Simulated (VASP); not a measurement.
# LiVP2HO8 (P1) in VASP: notebook

Runs on LiVP2HO8. Level: PBEsol. Tasks: single point.

Everything below comes from runs of VASP 6.6.1. Logs are shortened: lines on timing, memory, paths and dates and some standing lists are left out, and cuts for length are marked.

## 1. The cell of the first run

The typed cell holds 26 atoms: a = 4.806 Å, b = 7.899 Å, c = 7.375 Å, α = 90.00°, β = 105.04°, γ = 90.00°.

## 2. Single point, PBEsol, collinear spin, ferromagnetic start

INCAR reads:

```
PREC = Accurate
ENCUT = 520
EDIFF = 1E-6
ISMEAR = -1
SIGMA = 0.05
LREAL = Auto
LASPH = True
NELM = 150
ALGO = Normal
ISIF = 2
LWAVE = False
LCHARG = False
ISPIN = 2
MAGMOM = 0 0 1.5 1.5 0 0 0 0 0 0 0 0 0 0 0 0 0 0 0 0 0 0 0 0 0 0
LORBIT = 11
LMAXMIX = 4
GGA = PS
NBANDS = 98
```

KPOINTS reads:

```
Automatic mesh
0
Gamma
  2 1 1
```

POSCAR reads:

```
LiVP2HO8
1.0
    4.8056430000      0.0000000000      0.0000000000
    0.0000000000      7.8987460000      0.0000000000
   -1.9137760000      0.0000000000      7.1222440000
Li V H P O
2 2 2 4 16
Direct
    0.8543174441      0.3763002380      0.3889925703
    0.1035328242      0.8408170107      0.5486753894
    0.2637452629      0.4975853129      0.7740537954
    0.7430680125      1.0031465754      0.2439259312
    0.2893982992      0.5020417165      0.2658853024
    0.7476686127      0.0119892449      0.7347403431
    0.8767088503      0.3499922646      0.0103197812
    0.1212975747      0.8540216384      0.9849704672
    0.3760343513      0.1404526744      0.5141076324
    0.6231473301      0.6519009473      0.4991825610
    0.8846878827      0.5579746456      0.6064942454
    0.7770895065      0.1795854684      0.0791183228
    0.9144390641      0.8432477763      0.1121697038
    0.0110296712      0.4481977266      0.1863878856
    0.1217375199      0.0396012228      0.3988068929
    0.2587975885      0.3056940937      0.5730497298
    1.0048627768      0.9590383081      0.8048025313
    0.0536271189      0.3360913239      0.8609224845
    0.3931524446      0.6765630899      0.6048515047
    0.5215631678      0.0317012346      0.6817654661
    0.2263045567      0.6774493065      0.9339331817
    0.3970755196      0.9524170039      0.1068062257
    0.5032423641      0.5432887701      0.3190567467
    0.5969775278      0.1629119356      0.3928677535
    0.7125409005      0.8199149587      0.4270704570
    0.6144041587      0.4518565352      0.9014153404
```

Potentials or basis: VASP PAW PBE potentials, release 64 (Li_sv, V_sv, H, P, O).

Launch:

```
> cat potpaw_PBE.64/Li_sv/POTCAR potpaw_PBE.64/V_sv/POTCAR potpaw_PBE.64/H/POTCAR potpaw_PBE.64/P/POTCAR potpaw_PBE.64/O/POTCAR > POTCAR
> mpirun -np 1 vasp_std > vasp.out
```

OUTCAR:

```text
PREC = Accurate
   ENCUT = 520
   EDIFF = 1E-6
   ISMEAR = -1
   LREAL = Auto
   LASPH = True
   NELM = 150
   ISIF = 2
   ISPIN = 2
   LORBIT = 11
   GGA = PS

 ion  position               nearest neighbor table
   1  0.854  0.376  0.389-  14 1.93  24 2.10  23 2.10  11 2.13  16 2.14  10 2.66
   2  0.104  0.841  0.549-  25 1.87  19 1.87  15 1.94  17 2.26  10 2.69   9 2.75
   3  0.264  0.498  0.774-  26 1.74  18 1.84  21 1.88  11 1.98  19 2.08  16 2.12
   4  0.743  0.003  0.244-  22 1.75  12 1.88  15 1.90  13 1.91  24 1.92  25 2.01
   5  0.289  0.502  0.266-  23 1.05  14 1.38
   6  0.748  0.012  0.735-  20 1.07  17 1.28
   7  0.877  0.350  0.010-  14 1.51  26 1.53  12 1.56  18 1.56
   8  0.121  0.854  0.985-  13 1.54  17 1.54  21 1.56  22 1.60
   9  0.376  0.140  0.514-  20 1.52  15 1.52  16 1.53  24 1.57   2 2.75
  10  0.623  0.652  0.499-  11 1.50  19 1.52  25 1.53  23 1.56   1 2.66   2 2.69
  11  0.885  0.558  0.606-  10 1.50   3 1.98   1 2.13
  12  0.777  0.180  0.079-   7 1.56   4 1.88
  13  0.914  0.843  0.112-   8 1.54   4 1.91
  14  0.011  0.448  0.186-   5 1.38   7 1.51   1 1.93
  15  0.122  0.040  0.399-   9 1.52   4 1.90   2 1.94
  16  0.259  0.306  0.573-   9 1.53   3 2.12   1 2.14
  17  0.005  0.959  0.805-   6 1.28   8 1.54   2 2.26
  18  0.054  0.336  0.861-   7 1.56   3 1.84
  19  0.393  0.677  0.605-  10 1.52   2 1.87   3 2.08
  20  0.522  0.032  0.682-   6 1.07   9 1.52
  21  0.226  0.677  0.934-   8 1.56   3 1.88
  22  0.397  0.952  0.107-   8 1.60   4 1.75
  23  0.503  0.543  0.319-   5 1.05  10 1.56   1 2.10
  24  0.597  0.163  0.393-   9 1.57   4 1.92   1 2.10
  25  0.713  0.820  0.427-  10 1.53   2 1.87   4 2.01
  26  0.614  0.452  0.901-   7 1.53   3 1.74

  LATTYP: Found a simple monoclinic cell.
 ALAT       =     4.8056430000
 B/A-ratio  =     1.6436397793
 C/A-ratio  =     1.5346297938
 COS(beta)  =    -0.2594991702

  Lattice vectors:

 A1 = (   4.8056430000,   0.0000000000,   0.0000000000)
 A2 = (   0.0000000000,   7.8987460000,   0.0000000000)
 A3 = (  -1.9137760000,   0.0000000000,   7.1222440000)

Analysis of symmetry for initial positions (statically):
=====================================================================
 Subroutine PRICEL returns:
 Original cell was already a primitive cell.

 Routine SETGRP: Setting up the symmetry group for a
 simple monoclinic supercell.

 Subroutine GETGRP returns: Found  1 space group operations
 (whereof  1 operations were pure point group operations)
 out of a pool of  4 trial point group operations.

The static configuration has the point symmetry C_1 .

Analysis of symmetry for dynamics (positions and initial velocities):
=====================================================================
 Subroutine PRICEL returns:
 Original cell was already a primitive cell.

 Routine SETGRP: Setting up the symmetry group for a
 simple monoclinic supercell.

 Subroutine GETGRP returns: Found  1 space group operations
 (whereof  1 operations were pure point group operations)
 out of a pool of  4 trial point group operations.

The dynamic configuration has the point symmetry C_1 .

Analysis of structural, dynamic, and magnetic symmetry:
=====================================================================
 Subroutine PRICEL returns:
 Original cell was already a primitive cell.

 Routine SETGRP: Setting up the symmetry group for a
 simple monoclinic supercell.

 Subroutine GETGRP returns: Found  1 space group operations
 (whereof  1 operations were pure point group operations)
 out of a pool of  4 trial point group operations.

The overall configuration has the point symmetry C_1 .

 Subroutine INISYM returns: Found  1 space group operations
 (whereof  1 operations are pure point group operations),
 and found     1 'primitive' translations

----------------------------------------------------------------------------------------

                                     Primitive cell

  volume of cell :     270.3501

  direct lattice vectors                    reciprocal lattice vectors
     4.805643000  0.000000000  0.000000000     0.208088699  0.000000000  0.055914282
     0.000000000  7.898746000  0.000000000     0.000000000  0.126602375  0.000000000
    -1.913776000  0.000000000  7.122244000     0.000000000  0.000000000  0.140405187

  length of vectors
     4.805643000  7.898746000  7.374882926     0.215469983  0.126602375  0.140405187
[... 94 lines left out ...]
   NGX,Y,Z   is equivalent  to a cutoff of  12.45, 12.63, 12.62 a.u.
   NGXF,Y,Z  is equivalent  to a cutoff of  24.91, 25.26, 25.25 a.u.
 SYSTEM =  unknown system
   PREC   = accura    normal or accurate (medium, high low for compatibility)
   ISTART =      0    job   : 0-new  1-cont  2-samecut
   ICHARG =      2    charge: 1-file 2-atom 10-const
   ISPIN  =      2    spin polarized calculation?
   LNONCOLLINEAR =      F non collinear calculations
   LSORBIT =      F    spin-orbit coupling
   LASPH  =      T    aspherical Exc in radial PAW
   ENCUT  =  520.0 eV  38.22 Ry    6.18 a.u.   8.94 14.69 13.71*2*pi/ulx,y,z
   NELM   =    150;   NELMIN=  2; NELMDL= -5     # of ELM steps
   EDIFF  = 0.1E-05   stopping-criterion for ELM
   LREAL  =      T    real-space projection
   EDIFFG = 0.1E-04   stopping-criterion for IOM
   NSW    =      0    number of steps for IOM
   IBRION =     -1    ionic relax: 0-MD 1-quasi-New 2-CG
   NFREE  =      0    steps in history (QN), initial steepest desc. (CG)
   ISIF   =      2    stress and relaxation
   ISYM   =      2    0-nonsym 1-usesym 2-fastsym
   POTIM  = 0.5000    time-step for ionic-motion
   TEBEG  =    0.0;   TEEND  =   0.0 temperature during run
   PSTRESS=    0.0 pullay stress
   NELECT =     150.0000    total number of electrons
   NUPDOWN=      -1.0000    fix difference up-down
   EMIN   =  10.00;   EMAX   =-10.00  energy-range for DOS
   EFERMI =   0.00;   METHOD = LEGACY
   ISMEAR =    -1;   SIGMA  =   0.05  broadening in eV -4-tet -1-fermi 0-gaus
   EFERMI_NEDOS =   21; number of points for ismear=-14 and -15
   IALGO  =     38    algorithm
   IMIX   =      4    mixing-type and parameters
     AMIX     =   0.40;   BMIX     =  1.00
     AMIX_MAG =   1.60;   BMIX_MAG =  1.00
  volume/ion in A,a.u.               =      10.40        70.17
  Fermi-wavevector in a.u.,A,eV,Ry     =   1.345230  2.542115 24.621684  1.809643
  Thomas-Fermi vector in A             =   2.473159
   LORBIT       =     11    0 simple, 1 ext, 2 COOP (PROOUT), +10 PAW based schemes
   GGA     = PS    functional components
   LHFCALC =     F    Hartree Fock is set to
   AEXX    =    0.0000 exact exchange contribution
   IVDW    =     0    specifies the selected vdW correction
   LEPSILON=     F    determine dielectric tensor
   LRPA    =     F    only Hartree local field effects (RPA)
 spin polarized calculation
  energy-cutoff  :      520.00
  volume of cell :      270.35
 maximum number of plane-waves:      7281
 NGX is ok and might be reduce to    36
   NGX = 17   NGY = 29   NGZ = 27

 number of electron     149.9999996 magnetization       1.0348083

 Free energy of the ion-electron system (eV)
  ---------------------------------------------------
  ext. energy  EPLUGINS =         0.00000000
  ---------------------------------------------------
  free energy    TOTEN  =      -191.21947527 eV

  energy without entropy =     -191.13607092  energy(sigma->0) =     -191.17777310

 E-fermi :   3.7224     XC(G=0): -10.1563

 val. band max:        3.7158549741   @ k =   0.0000   0.0000   0.0000
 cond. band min:       3.7861189966   @ k =   0.5000   0.0000  -0.0000
 fundamental gap:      0.0702640225
 Fermi energy:         3.7224465477

 spin component 1

 k-point     1 :       0.0000    0.0000    0.0000
  band No.  band energies     occupation
      1     -62.4380      1.00000
      2     -62.2423      1.00000
      3     -40.1973      1.00000
      4     -40.1385      1.00000
      5     -36.6176      1.00000
      6     -36.5657      1.00000
[... 169 lines left out ...]
     86      10.1484      0.00000
     87      10.5156      0.00000
 Fermi energy:         3.7224465477

 spin component 2

 k-point     1 :       0.0000    0.0000    0.0000
  band No.  band energies     occupation
      1     -62.1489      1.00000
      2     -61.4699      1.00000
      3     -40.1968      1.00000
      4     -40.1386      1.00000
      5     -36.4613      1.00000
      6     -36.0083      1.00000
[... 169 lines left out ...]
     86      10.1775      0.00000
     87      10.5395      0.00000
 [bands above 87 left out]

------------------------ aborting loop because EDIFF is reached ----------------------------------------

  FORCE on cell =-STRESS in cart. coord.  units (eV):
  Direction    XX          YY          ZZ          XY          YZ          ZX
  --------------------------------------------------------------------------------------
  -------------------------------------------------------------------------------------
  Total       10.8184915      0.3552046      3.3418583     -1.4658325     -1.0072130      6.7253672
  in kB       64.1136925      2.1050512     19.8048755     -8.6869723     -5.9690523     39.8565846
  external PRESSURE =      28.6745397 kB  Pullay stress =       0.0000000 kB

 VOLUME and BASIS-vectors are now :
 -----------------------------------------------------------------------------
  energy-cutoff  :      520.00
  volume of cell :      270.35
      direct lattice vectors                 reciprocal lattice vectors
     4.805643000  0.000000000  0.000000000     0.208088699  0.000000000  0.055914282
     0.000000000  7.898746000  0.000000000     0.000000000  0.126602375  0.000000000
    -1.913776000  0.000000000  7.122244000     0.000000000  0.000000000  0.140405187

 POSITION                                       TOTAL-FORCE (eV/Angst)
 -----------------------------------------------------------------------------------
      3.36110      2.97230      2.77050        -0.114151     -0.126942      0.162677
     -0.55250      6.64140      3.90780         0.193663      0.328854      0.810109
     -0.21390      3.93030      5.51300        -1.009007      0.509735     -1.416041
      3.10410      0.02485      1.73730        -0.303626     -0.352823     -0.437091
      0.88190      3.96550      1.89370        -0.146912      0.112226     -0.114950
      2.18690      0.09470      5.23300         0.278588     -0.338666      0.329292
[... 18 lines left out ...]
      2.60690      6.47630      3.04170         0.264266      0.491915      0.241329
      1.22750      3.56910      6.42010        -0.507582     -0.001747     -0.162746
 -----------------------------------------------------------------------------------
    total drift:                                0.004633      0.014701      0.014451

  FREE ENERGIE OF THE ION-ELECTRON SYSTEM (eV)
  ---------------------------------------------------
  free  energy   TOTEN  =      -191.2194752719 eV

  energy  without entropy=     -191.1360709201  energy(sigma->0) =     -191.17777310

 total charge

# of ion       s       p       d       tot
------------------------------------------
    1        2.016   0.052   0.000   2.068
    2        2.024   0.068   0.000   2.092
    3        2.275   6.329   2.908  11.512
    4        2.285   6.364   2.925  11.574
    5        0.500   0.119   0.000   0.619
    6        0.501   0.129   0.000   0.630
[... 18 lines left out ...]
   25        1.552   3.633   0.000   5.185
   26        1.570   3.624   0.000   5.194
--------------------------------------------------
tot         38.207  76.883   5.834 120.924

 magnetization (x)

# of ion       s       p       d       tot
------------------------------------------
    1        0.000   0.000   0.000   0.000
    2        0.000  -0.000   0.000  -0.000
    3        0.001   0.001   0.086   0.087
    4        0.006   0.008   0.907   0.921
    5        0.000   0.000   0.000   0.000
    6       -0.000   0.000   0.000  -0.000
[... 18 lines left out ...]
   25       -0.001   0.003   0.000   0.002
   26        0.000   0.002   0.000   0.002
--------------------------------------------------
tot          0.009  -0.045   0.993   0.957
```

It took 4.5 min on 1 thread of Intel Xeon 6975P-C (Granite Rapids), shared host; peak memory 0.47 GiB.

What came out:

```
Free energy                                           : -191.2195 eV
Largest force                                         : 2.506 eV/Å
Net moment                                            : 1.03 μB per cell
Site moments                                          : Li +0.00, -0.00; V +0.09, +0.92; H +0.00, -0.00; P +0.00, +0.01 (each value once); O +0.00, -0.00, -0.01, -0.03 (each value once) μB
Valence electrons inside the program's atomic spheres : Li 2.07, 2.09; V 11.51, 11.57; H 0.62, 0.63; P 2.42, 2.37, 2.45, 2.46; O 5.21, 5.14, 5.18, 5.13, 5.17, 5.24, 5.12, 5.22, 5.15, 5.19 (each value once)
```

Forces in eV/Å, atoms in the order of the input:
```
Li  -0.114 -0.127  0.163
Li   0.194  0.329  0.810
V   -1.009  0.510 -1.416
V   -0.304 -0.353 -0.437
H   -0.147  0.112 -0.115
H    0.279 -0.339  0.329
P    0.131 -1.007  1.195
P    0.623  1.009 -0.914
P    1.090  0.669  0.633
P   -0.675  0.480 -2.365
O    1.083 -0.624  0.665
O    0.757  0.913 -1.127
O    0.442 -0.684 -0.370
O    0.558  0.101  0.331
O   -0.721 -0.583 -0.386
O    0.187  0.993 -0.147
O    0.888 -1.286  0.839
O    0.079 -0.565  1.287
O   -0.518 -0.549  0.846
O   -1.144  0.230  0.250
O   -0.427  0.409  0.280
O   -1.087 -0.835 -0.817
O    0.327 -0.338  0.210
O   -0.247  1.043  0.178
O    0.264  0.492  0.241
O   -0.508 -0.002 -0.163
```

Levels at points of the mesh, in eV from the Fermi level:
Spin up:
```
           k point  band 72  band 73  band 74  band 75  band 76  band 77  band 78  band 79  band 80  band 81
(0.00, 0.00, 0.00)    -2.23    -2.00    -1.86    -0.17    -0.01     0.21     0.24     0.39     0.59     1.88
(0.50, 0.00, 0.00)    -2.33    -2.22    -2.05    -0.07    -0.04     0.17     0.43     0.51     0.73     2.13
```
Spin down:
```
           k point  band 71  band 72  band 73  band 74  band 75  band 76  band 77  band 78
(0.00, 0.00, 0.00)    -2.34    -2.23    -1.99    -1.86    -0.05     0.34     0.69     0.88
(0.50, 0.00, 0.00)    -2.40    -2.31    -2.21    -2.06     0.06     0.46     0.70     0.89
```

Caveat: the k points lie up to 0.88 Å⁻¹ apart, too coarse for converged energies, forces and pressures; the cutoff is under 1.25 times the usual one of these potentials, so pressure, stress and relaxed cells hold a basis-set (Pulay) error; the PAW data sets were made with another functional, which shifts forces and pressure a little; semilocal functionals often make such compounds metallic where correlation or magnetic order opens a gap, which also shifts bond lengths. With open d or f shells a metallic result of PBEsol can be an artefact of self-interaction; +U or a hybrid may open a gap.

## 3. Single point, PBEsol, collinear spin, ferromagnetic start

INCAR reads:

```
SYSTEM = LiVP2HO8
PREC = Accurate ; ENCUT = 520
EDIFF = 1E-6 ; ISMEAR = -1
SIGMA = 0.05 ; LREAL = Auto
LASPH = .TRUE. ; NELM = 150
ALGO = Normal ; ISIF = 2
LWAVE = .FALSE. ; LCHARG = .FALSE.
ISPIN = 2 ; MAGMOM = 0 0 1.5 1.5 0 0 0 0 0 0 0 0 0 0 0 0 0 0 0 0 0 0 0 0 0 0
LORBIT = 11 ; LMAXMIX = 4
GGA = PS ; NBANDS = 98
```

KPOINTS reads:

```
Automatic mesh
0
G
  2 1 1
  0 0 0
```

POSCAR reads:

```
LiVP2HO8
1.0
    4.8056860000      0.0000000000      0.0000000000
    0.0000000000      7.8988160000      0.0000000000
   -1.9137930000      0.0000000000      7.1223080000
Li V H P O
2 2 2 4 16
Direct
    0.8595536173      0.3848171675      0.3940576566
    0.1166447027      0.8448228190      0.5566734828
    0.2514644760      0.5011510586      0.7736256281
    0.7372932478      1.0018590128      0.2430251542
    0.2806619490      0.4991507588      0.2614040280
    0.7670930846     -0.0021775415      0.7512873636
    0.8797347537      0.3491156143      0.0107268599
    0.1310628698      0.8586983163      0.9850318183
    0.3796731662      0.1368939345      0.5193822003
    0.6122826696      0.6501480728      0.4942218169
    0.8891557197      0.5625526661      0.6204449457
    0.7753010934      0.1863443838      0.0749054941
    0.9195504704      0.8418603497      0.1082514264
    0.0158274468      0.4497382899      0.1875656037
    0.1215087666      0.0328530251      0.3900280639
    0.2601578117      0.3037164051      0.5694642804
    1.0263591657      0.9545987652      0.8062835811
    0.0600075475      0.3216051621      0.8672188847
    0.3865659487      0.6639349492      0.6143373749
    0.5259464536      0.0277636547      0.6882319608
    0.2192722510      0.6805323735      0.9381649881
    0.3921572314      0.9537125564      0.1046009243
    0.5061622256      0.5391440945      0.3232098359
    0.5876777047      0.1774822961      0.3910530126
    0.7187893032      0.8190847844      0.4237530868
    0.5987430399      0.4499028715      0.9058299641
```

Potentials or basis: VASP PAW PBE potentials, release 64 (Li_sv, V_sv, H, P, O).

Launch:

```
> cat potpaw_PBE.64/Li_sv/POTCAR potpaw_PBE.64/V_sv/POTCAR potpaw_PBE.64/H/POTCAR potpaw_PBE.64/P/POTCAR potpaw_PBE.64/O/POTCAR > POTCAR
> mpirun -np 1 vasp_std > vasp.out
```

Wall time 3 min (1 thread of Intel Xeon 6975P-C (Granite Rapids), shared host); peak memory 0.47 GiB.

It converged, with:

- Free energy: -191.4902 eV
- Largest force: 2.183 eV/Å
- Band gap on the k mesh: 0.15 eV
- Net moment: 2.00 μB per cell
- Site moments: Li +0.00; V +0.97, +0.98; H +0.00; P +0.01, +0.00 (each value once); O -0.01, -0.00, +0.01, +0.00, -0.04 (each value once) μB
- Valence electrons inside the program's atomic spheres: Li 2.07, 2.09; V 11.53, 11.49; H 0.57, 0.55; P 2.43, 2.47, 2.40, 2.39; O 5.16, 5.18, 5.14, 5.21, 5.12, 5.19, 5.20, 5.23, 5.11, 5.15 (each value once)

Forces on the atoms (eV/Å):
```
Li   0.006 -0.483  0.061
Li  -0.041  0.202  0.710
V    0.023 -0.585 -0.077
V    0.752  0.731 -0.365
H   -0.231 -0.127 -0.322
H    0.089  0.099 -0.278
P   -0.102  0.568  0.286
P   -0.971 -1.492  0.376
P    0.590  0.628 -0.709
P    0.512  0.890  1.175
O   -1.050  0.225 -1.302
O   -0.415 -1.621  0.222
O   -0.372  0.025 -0.157
O    0.612  0.277  0.190
O    0.308  0.347  1.138
O   -0.438  0.925  0.353
O   -0.826  0.680 -1.815
O   -0.356  0.553  0.861
O    1.577  0.787 -1.289
O   -0.345  0.092 -0.157
O    0.297 -0.590  0.214
O    0.564  0.222  0.410
O   -0.118 -0.644 -0.643
O    0.221 -0.647  0.193
O   -0.818 -0.774  0.945
O    0.532 -0.287 -0.020
```

Levels at points of the mesh, in eV from the valence-band top:
Spin up:
```
           k point  band 72  band 73  band 74  band 75  band 76  band 77  band 78  band 79  band 80  band 81
(0.00, 0.00, 0.00)    -2.02    -1.84    -1.68    -0.14    -0.11     0.27     0.34     0.37     0.63     2.03
(0.50, 0.00, 0.00)    -2.05    -1.98    -1.83    -0.02     0.00     0.15     0.45     0.60     0.69     2.25
```
Spin down:
| k point | band 72 | band 73 | band 74 | band 75 | band 76 | band 77 |
| --- | --- | --- | --- | --- | --- | --- |
| (0.00, 0.00, 0.00) | -2.03 | -1.83 | -1.68 | 0.87 | 0.93 | 1.00 |
| (0.50, 0.00, 0.00) | -2.05 | -1.95 | -1.84 | 0.80 | 1.07 | 1.19 |

Caveat: the k points lie up to 0.88 Å⁻¹ apart, too coarse for converged energies, forces and pressures; the cutoff is under 1.25 times the usual one of these potentials, so pressure, stress and relaxed cells hold a basis-set (Pulay) error; semilocal functionals underestimate gaps, and a narrow one can read as zero; the PAW data sets were made with another functional, which shifts forces and pressure a little.

(Continued in part 2 of 2.)

The gap in the log of VASP goes by the Fermi energy; the results here count the filled bands.